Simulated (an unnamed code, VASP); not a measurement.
**LiVO2: VASP beside the unnamed code**

One calculation is typed for both programs; each brings its own data sets and cutoff. How far apart do they land?

Calculated with the unnamed code; plane waves, with VASP 6.6.1 beside it; single point at LDA.

## 1. Set-up

Symmetry: P1, No. 1, triclinic system. The conventional cell has a = 2.837 Å, b = 2.837 Å, c = 5.190 Å, α = 74.14°, β = 74.14°, γ = 60.00°. Nearest to Li lie 6 O at 2.04 to 2.21 Å. Nearest to V lie 6 O at 1.91 to 2.06 Å. Nearest to O lie 3 V at 1.91 to 2.06 Å and 3 Li at 2.06 to 2.21 Å. O has 3 V at 1.97 to 2.03 Å and 3 Li at 2.04 to 2.13 Å nearest. Farther neighbours and most contacts between anions are not listed.

## 2. VASP: single point, LDA

A single point gives forces, pressure and levels at one fixed geometry, so differences don't come from the geometry; what else differs is listed under the comparison.

Lines of VASP's logs that name or quote its potential files are left out.

File INCAR:

```
SYSTEM = LiVO2
PREC = Accurate
ENCUT = 650
EDIFF = 1E-06
NELM = 100
ISMEAR = 0
SIGMA = 0.01
LREAL = .FALSE.
ALGO = Normal
GGA = CA
NBANDS = 24
ISPIN = 2
MAGMOM = 0 2 0 0
LASPH = .TRUE.
LMAXMIX = 4
LORBIT = 11
LWAVE = .FALSE.
LCHARG = .FALSE.
KPAR = 4
ISIF = 2
```

File POSCAR:

```
LiVO2
1.0
    1.4186500000      0.8190579594      4.9244666667
   -1.4186500000      0.8190579594      4.9244666667
    0.0000000000     -1.6381159188      4.9244666667
Li V O
1 1 2
Direct
   -0.0155910000      0.0214630000     -0.0026030000
    0.4852060000      0.5130660000      0.5000850000
    0.2649120000      0.2204430000      0.2403410000
    0.7480190000      0.7499250000      0.7699320000
```

File KPOINTS:

```
Automatic mesh
0
Gamma
9 9 9
0 0 0
```

Potentials, in the order of the species: Li_sv, V_sv and O (PBE family, release 64).

On the command line:

```console
$ mpirun -np 4 vasp_std
```

Numbers of over 12 decimals in the logs are rounded to 6 here.

The program printed:

```text
[banner, memory and clock lines left out]
running    4 mpi-ranks, on    1 nodes
 distrk:  each k-point on    1 cores,    4 groups
 distr:  one band on    1 cores,    1 groups

 POSCAR found type information on POSCAR LiV O
 POSCAR found :  3 types and       4 ions
|                                                                             |
|               ----> ADVICE to this user running VASP <----                  |
|                                                                             |
|     You enforced a specific xc type in the INCAR file but a different       |
|     [... a line on the potential file left out ...]
|     I HOPE YOU KNOW WHAT YOU ARE DOING!                                     |
|                                                                             |

 LDA part: xc-table for (Slater(with rela. corr.)+CA(PZ))
 , standard interpolation
 POSCAR, INCAR and KPOINTS ok, starting setup
 FFT: planning ... GRIDC
 FFT: planning ... GRID_SOFT
 FFT: planning ... GRID
 WAVECAR not read
 entering main loop
       N       E                     dE             d eps       ncg     rms          rms(c)
DAV:   1     0.312422426978E+03    0.31242E+03   -0.17162E+04 35056   0.147E+03
DAV:   2    -0.230590683162E+02   -0.33548E+03   -0.31896E+03 40584   0.423E+02
DAV:   3    -0.385193904120E+02   -0.15460E+02   -0.15303E+02 43336   0.979E+01
DAV:   4    -0.388897363521E+02   -0.37035E+00   -0.36988E+00 46664   0.132E+01
DAV:   5    -0.388929723157E+02   -0.32360E-02   -0.32358E-02 41792   0.124E+00    0.319E+01
DAV:   6    -0.337053261876E+02    0.51876E+01   -0.27966E+01 42160   0.522E+01    0.103E+01
DAV:   7    -0.331535908360E+02    0.55174E+00   -0.95114E+00 38848   0.300E+01    0.116E+01
DAV:   8    -0.328730959024E+02    0.28049E+00   -0.12013E+00 42312   0.110E+01    0.154E+00
DAV:   9    -0.328779243404E+02   -0.48284E-02   -0.50859E-02 40512   0.209E+00    0.791E-01
DAV:  10    -0.328722772626E+02    0.56471E-02   -0.10655E-02 44480   0.104E+00    0.312E-01
DAV:  11    -0.328714539276E+02    0.82334E-03   -0.29399E-03 45352   0.491E-01    0.133E-01
DAV:  12    -0.328714375961E+02    0.16331E-04   -0.36007E-04 44504   0.138E-01    0.443E-02
DAV:  13    -0.328714369055E+02    0.69057E-06   -0.60105E-05 43312   0.544E-02    0.307E-02
DAV:  14    -0.328714368705E+02    0.35065E-07   -0.98391E-06 43152   0.246E-02
   1 F= -.32871437E+02 E0= -.32871382E+02  d E =-.110018E-03  mag=     0.2369
```

From OUTCAR (step 2):

```text
ion  position               nearest neighbor table
   1  0.984  0.021  0.997-   4 2.04   3 2.06   4 2.11   4 2.13   3 2.13   3 2.21
   2  0.485  0.513  0.500-   3 1.91   4 1.97   4 1.98   3 1.98   4 2.03   3 2.06
   3  0.265  0.220  0.240-   2 1.91   2 1.98   1 2.06   2 2.06   1 2.13   1 2.21
   4  0.748  0.750  0.770-   2 1.97   2 1.98   2 2.03   1 2.04   1 2.11   1 2.13

  LATTYP: Found a trigonal (rhomboedric) cell.
 ALAT       =     5.1897780025
 COS(alpha) =     0.8505544600

 Subroutine GETGRP returns: Found  1 space group operations
 (whereof  1 operations were pure point group operations)

The static configuration has the point symmetry C_1 .

 Found    365 irreducible k-points:

   k-points           NKPTS =    365   k-points in BZ     NKDIM =    365   number of bands    NBANDS=     24

   dimension x,y,z NGX =    48 NGY =   48 NGZ =   48
   dimension x,y,z NGXF=    96 NGYF=   96 NGZF=   96

   ENCUT  =  650.0 eV  47.77 Ry    6.91 a.u.  10.79 10.79 10.79*2*pi/ulx,y,z

   NELECT =      28.0000    total number of electrons

 k-points in reciprocal lattice and weights: Automatic mesh
   0.00000000  0.00000000  0.00000000       0.001
   0.11111111  0.00000000  0.00000000       0.003
   0.00000000  0.11111111  0.00000000       0.003
   0.00000000  0.00000000  0.11111111       0.003
   0.22222222  0.00000000 -0.00000000       0.003
   0.00000000  0.22222222 -0.00000000       0.003
  -0.00000000 -0.00000000  0.22222222       0.003
   0.33333333  0.00000000  0.00000000       0.003
   0.00000000  0.33333333  0.00000000       0.003
[...]
0.44444444 -0.44444444  0.44444444       0.003
   0.44444444  0.44444444 -0.44444444       0.003

 average (electrostatic) potential at core
       1 -56.3579       2 -73.3608       3 -68.8098       4 -68.7864

 E-fermi :   7.6289

 spin component 1
 k-point     1 :       0.0000    0.0000    0.0000
  band No.  band energies     occupation
    ...
     11       3.6065      1.00000
     12       4.0979      1.00000
     13       4.1021      1.00000
     14       7.2001      1.00000
     15       7.3256      1.00000
     16       7.8726      0.00000
     17      10.1112      0.00000
     18      10.4262      0.00000
     19      11.8231      0.00000
     20      13.9637      0.00000
    ...

 k-point     2 :       0.1111    0.0000    0.0000
  band No.  band energies     occupation
    ...
     11       3.4098      1.00000
     12       3.7972      1.00000
     13       3.8993      1.00000
     14       7.2429      1.00000
     15       7.5125      1.00000
     16       7.9520      0.00000
     17       9.8802      0.00000
     18      10.4223      0.00000
     19      12.2854      0.00000
     20      14.7000      0.00000
    ...

 k-point     3 :       0.0000    0.1111    0.0000
  band No.  band energies     occupation
    ...
     11       3.3957      1.00000
     12       3.7759      1.00000
     13       3.8711      1.00000
     14       7.2278      1.00000
     15       7.5512      1.00000
     16       7.9392      0.00000
     17       9.9680      0.00000
     18      10.2706      0.00000
     19      12.3192      0.00000
     20      14.7083      0.00000
    ...

 k-point     4 :       0.0000    0.0000    0.1111
  band No.  band energies     occupation
    ...
     11       3.3660      1.00000
     12       3.7707      1.00000
     13       3.9200      1.00000
     14       7.1440      1.00000
     15       7.6237      0.77025
     16       7.9406      0.00000
     17       9.9709      0.00000
     18      10.2693      0.00000
     19      12.3152      0.00000
     20      14.7133      0.00000
    ...

 k-point     5 :       0.2222    0.0000   -0.0000
  band No.  band energies     occupation
    ...
     10       1.7083      1.00000
     11       2.0297      1.00000
     12       3.5038      1.00000
     13       3.6956      1.00000
     14       7.1247      1.00000
     15       7.9160      0.00000
     16       8.2478      0.00000
     17       9.8082      0.00000
     18      10.4495      0.00000
     19      13.3694      0.00000
    ...

 k-point     6 :       0.0000    0.2222   -0.0000
  band No.  band energies     occupation
    ...
     10       1.8476      1.00000
     11       2.0008      1.00000
     12       3.4364      1.00000
     13       3.6505      1.00000
     14       7.0634      1.00000
     15       7.9839      0.00000
     16       8.2210      0.00000
     17       9.8723      0.00000
     18      10.2668      0.00000
     19      13.4171      0.00000
    ...

  Total       -2.4485911     -2.2446833     -0.6076468     -0.4432436     -0.2156488     -0.5769003
  in kB     -114.2684914   -104.7527203    -28.3570754    -20.6848673    -10.0636887    -26.9222291
  external PRESSURE =     -82.4594290 kB  Pullay stress =       0.0000000 kB

  energy-cutoff  :      650.00
  volume of cell :       34.33
      direct lattice vectors                 reciprocal lattice vectors
     1.418650000  0.819057959  4.924466667     0.352447750  0.203485803  0.067689225
    -1.418650000  0.819057959  4.924466667    -0.352447750  0.203485803  0.067689225
     0.000000000 -1.638115919  4.924466667     0.000000000 -0.406971606  0.067689225

 POSITION                                       TOTAL-FORCE (eV/Angst)
 -----------------------------------------------------------------------------------
      1.36608     -0.80998      9.86503         0.064308     -0.014699     -0.056216
     -0.03952     -0.00155      7.37861         0.803191     -0.184220     -0.143202
      0.06309      0.00383      3.57367        -0.722843     -0.048659      0.684495
     -0.00270     -0.03433     11.16808        -0.144656      0.247577     -0.485076
 -----------------------------------------------------------------------------------
    total drift:                               -0.000195     -0.000038      0.000145

  FREE ENERGIE OF THE ION-ELECTRON SYSTEM (eV)
  ---------------------------------------------------
  free  energy   TOTEN  =       -32.8714368705 eV

  energy  without entropy=      -32.8713268529  energy(sigma->0) =      -32.87138186

 total charge
# of ion       s       p       d       tot
------------------------------------------
    1        2.018   0.067   0.000   2.085
    2        2.255   6.294   3.139  11.688
    3        1.540   3.483   0.000   5.023
    4        1.539   3.484   0.000   5.023
--------------------------------------------------
tot          7.352  13.329   3.139  23.820

 magnetization (x)
# of ion       s       p       d       tot
------------------------------------------
    1       -0.000  -0.000   0.000  -0.000
    2        0.001   0.001   0.208   0.211
    3       -0.000   0.005   0.000   0.005
    4       -0.000   0.004   0.000   0.004
--------------------------------------------------
tot          0.001   0.010   0.208   0.219

[... 6 further parts left out ...]
```

The cell holds one magnetic atom, so no antiferromagnetic order fits into it. Oxides and halides of V are often magnetic insulators, and a metal at this level, without U or exact exchange, may be an artefact.

(Part 1 of 2 ends here.)

[Lines on the potential files, build, host, timing and source positions are cut from VASP's logs without a mark.]

[Logs are printed without paths, hosts, clocks, repeated set-up lines and the standing remarks that a program may print on its own settings, such as how far it seeks lower states.]

[Hosts, paths, dates, database ids (printed as entryN), source tags and the programs' standing remarks are cut or masked in the printed files.]
